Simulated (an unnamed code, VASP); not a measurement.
# BiTeBr in two plane-wave programs, part 2 of 2

Wanted: the spread between two codes on one cell, functional and k mesh.  The cell comes out of the VASP series on this material, whose earlier steps may have relaxed, scaled or displaced it; both programs get it as it stands.

VASP 6.6.1 and the unnamed code.

So far. Step 4 (Side by side): The walks stopped with 0.01 GPa left in the unnamed code and 0.02 GPa in VASP; each walk ends within a tolerance, so the volume difference is uncertain by about these residues over the bulk modulus, most in soft cells.

## Step 5: unnamed code: relaxation of cell and atoms, PBE

Level of this step: the unnamed code beside VASP: Kohn-Sham DFT, plane waves, PBE (unnamed code).

The relaxed volume is the usual yardstick between codes: its relative difference is about their pressure difference at one cell divided by the bulk modulus. The cell compared in this pair holds 117.01 Å³, against 97.84 Å³ for the pair before.

The cell comes out of the VASP series on this material, whose earlier steps may have relaxed, scaled or displaced it; both programs get it as it stands.

Contents of input.yaml:

```yaml
crystal:
  lattice:
    - [4.3471212031, 0.0, 0.0]
    - [-2.1735606016, 3.7647173952, 0.0]
    - [0.0, 0.0, 7.1495295337]
  atoms:
    - { symbol: Bi, position: [0.0, 0.0, 0.0053592665] }
    - { symbol: Te, position: [0.3333333333, 0.6666666667, 0.2489576206] }
    - { symbol: Br, position: [0.6666666667, 0.3333333333, 0.7456831129] }
hamiltonian:
  xc: pbe
  pseudopotentials: { kind: paw }
kpoints:
  mp_grid: { grid: [6, 6, 4] }
scf:
  occupations: { method: gaussian, width: 0.03 }
relax:
  f_tol: 0.01
  max_steps: 60
  cell: { stress_tol: 0.05 }
output:
  forces: true
  stress: true
```

On the command line:

```
$ dft run input.yaml --threads 4 --pin off --max-ram 9216MiB --backend cpu --events-out ev --progress --plain --runs-dir out
```

Numbers of over 12 decimals in the logs are rounded to 6 here.

The program printed:

```text
[...]
Crystal: 3 atoms, lattice volume = 117.007 Å³
Basis set: ecut = 420 eV, 2297 PW (Γ), exchange–correlation on 60×60×96 points (8 copies of the dense FFT grid, shifted against one another)
Bands: 23, of which v1, the nominal top of the filled ones, is band 19 counted from 1 (18 counted from 0)
Symmetry: 6 space group operations
[...]
k-points: 24 of 144 (time reversal used)
[...]
--- Relaxed structure (3 steps of the walk, 3 accepted, 1 SCFs on fresh bases) ---
[...]
cell:  # Å, volume = 117.2397 Å³
    - [4.349379, 2.8882606540356504e-11, 1.1811140559301146e-19]
    - [-2.174690, 3.766673, -2.3622281118873847e-19]
    - [1.942529189117672e-19, -3.364559250737313e-19, 7.156314]
  atoms:
    - { symbol: Bi, position: [0, 0, 0.0053434] }
    - { symbol: Te, position: [0.333333, 0.666667, 0.248273] }
    - { symbol: Br, position: [0.666667, 0.333333, 0.746384] }
[key lines of the parts left out:]
SCF converged after 6 iterations
Free energy (F): -22161.211312 eV
Fermi energy:    5.365942 eV
P = ⅓ Tr σ = 0.0111 GPa (0.111 kbar)
```

Run time: 6 s. Hardware: 4 threads of Arm Neoverse V1, shared host; peak memory 0.42 GiB.

## Step 6: VASP: relaxation of cell and atoms, PBE

The same cell, functional, mesh and smearing now go to VASP, with its own data sets and cutoff.

Contents of INCAR:

```
SYSTEM = BiTeBr
PREC = Accurate
ENCUT = 450
EDIFF = 1E-06
NELM = 100
ISMEAR = 0
SIGMA = 0.03
LREAL = .FALSE.
ALGO = Normal
GGA = PE
NBANDS = 20
LORBIT = 11
LWAVE = .FALSE.
LCHARG = .FALSE.
KPAR = 2
IBRION = 2
NSW = 50
ISIF = 3
EDIFFG = -0.004
```

Contents of POSCAR:

```
BiTeBr
1.0
    4.3471212031      0.0000000000      0.0000000000
   -2.1735606016      3.7647173952      0.0000000000
    0.0000000000      0.0000000000      7.1495295337
Bi Te Br
1 1 1
Direct
    0.0000000000      0.0000000000      0.0053592665
    0.3333333333      0.6666666667      0.2489576206
    0.6666666667      0.3333333333      0.7456831129
```

Contents of KPOINTS:

```
Automatic mesh
0
Gamma
6 6 4
0 0 0
```

The projector-augmented-wave data sets are Bi_d, Te and Br (PBE family, release 64).

On the command line:

```
$ mpirun -np 2 vasp_std
```

The program printed:

```text
[banner, memory and clock lines left out]
running    2 mpi-ranks, on    1 nodes
[...]
LDA part: xc-table for (Slater+PW92), standard interpolation
 POSCAR, INCAR and KPOINTS ok, starting setup
[...]
entering main loop
       N       E                     dE             d eps       ncg     rms          rms(c)
DAV:   1     0.218276285886E+03    0.21828E+03   -0.11869E+04   960   0.114E+03
DAV:   2     0.913312350895E+01   -0.20914E+03   -0.20233E+03  1128   0.295E+02
DAV:   3    -0.996781898183E+01   -0.19101E+02   -0.18907E+02  1188   0.102E+02
DAV:   4    -0.105157333240E+02   -0.54791E+00   -0.54738E+00  1132   0.207E+01
[...]
DAV:  11    -0.101901966072E+02   -0.81362E-04   -0.12141E-04  1068   0.596E-02    0.182E-02
DAV:  12    -0.101901994868E+02   -0.28795E-05   -0.64028E-06  1388   0.175E-02    0.109E-02
DAV:  13    -0.101902000505E+02   -0.56376E-06   -0.27067E-06   892   0.129E-02
   1 F= -.10190200E+02 E0= -.10190200E+02  d E =-.101902E+02
[... from here on, the cycles between the ionic steps are left out ...]
   2 F= -.10190207E+02 E0= -.10190207E+02  d E =-.690270E-05
   3 F= -.10190209E+02 E0= -.10190209E+02  d E =-.871178E-05
   4 F= -.10190211E+02 E0= -.10190211E+02  d E =-.212992E-05
   5 F= -.10190211E+02 E0= -.10190211E+02  d E =-.197704E-05
[...]
reached required accuracy - stopping structural energy minimisation
```

OUTCAR, selected parts (step 6):

```text
  Total        0.0002149      0.0002149      0.0018281     -0.0000000      0.0000000      0.0000000
  in kB        0.0029408      0.0029408      0.0250215     -0.0000000      0.0000000      0.0000000
  external PRESSURE =       0.0103010 kB  Pullay stress =       0.0000000 kB

 POSITION                                       TOTAL-FORCE (eV/Angst)
 -----------------------------------------------------------------------------------
      4.34897     -0.00000      0.03723        -0.000000     -0.000000      0.002308
     -0.00000      2.51088      1.77877         0.000000      0.000000     -0.003365
      2.17449      1.25544      5.33053        -0.000000     -0.000000      0.001056
 -----------------------------------------------------------------------------------
    total drift:                                0.000000     -0.000000      0.001433

  FREE ENERGIE OF THE ION-ELECTRON SYSTEM (eV)
  ---------------------------------------------------
  free  energy   TOTEN  =       -10.1902107393 eV

  energy  without entropy=      -10.1902107393  energy(sigma->0) =      -10.19021074

[... 2 parts as in an earlier step ...]

[... 2 further parts left out ...]
[key lines of the parts left out:]
E-fermi :   2.4746
```

## Step 7: Differences

What differs besides the data sets and the points named for the pairs above, as far as they apply: VASP leaves aspherical gradient terms in its spheres out (LASPH is not set), the unnamed code keeps them. Total energies have different zeros and are not compared.

The two programs side by side:

```tsv
quantity	unnamed code	VASP	difference
volume (Å³)	117.24	117.06	+0.16 %
edge a after relaxation, in the typed setting (Å)	4.349	4.349	+0.01 %
edge c after relaxation, in the typed setting (Å)	7.156	7.146	+0.14 %
```

The walks stopped with 0.01 GPa left in the unnamed code and 0.00 GPa in VASP; each walk ends within a tolerance, so the volume difference is uncertain by about these residues over the bulk modulus, most in soft cells.

## Step 8: Outcome

```
difference in volume (relaxation of cell and atoms, LDA) : -0.17 %
difference in volume (relaxation of cell and atoms, PBE) : 0.16 %
```

The difference in volume is -0.17 % (relaxation of cell and atoms, LDA), within the 1.2 % picked in this series as the mark of a large difference, as far as the stopping tolerances let one tell. Differences of this kind measure data sets and numerical settings, not the functional's error against experiment.

[Lines on the potential files, build, host, timing and source positions are cut from VASP's logs without a mark.]

[Logs are printed without paths, hosts, clocks, repeated set-up lines and the standing remarks that a program may print on its own settings, such as how far it seeks lower states.]

[Hosts, paths, dates, database ids (printed as entryN), source tags and the programs' standing remarks are cut or masked in the printed files.]
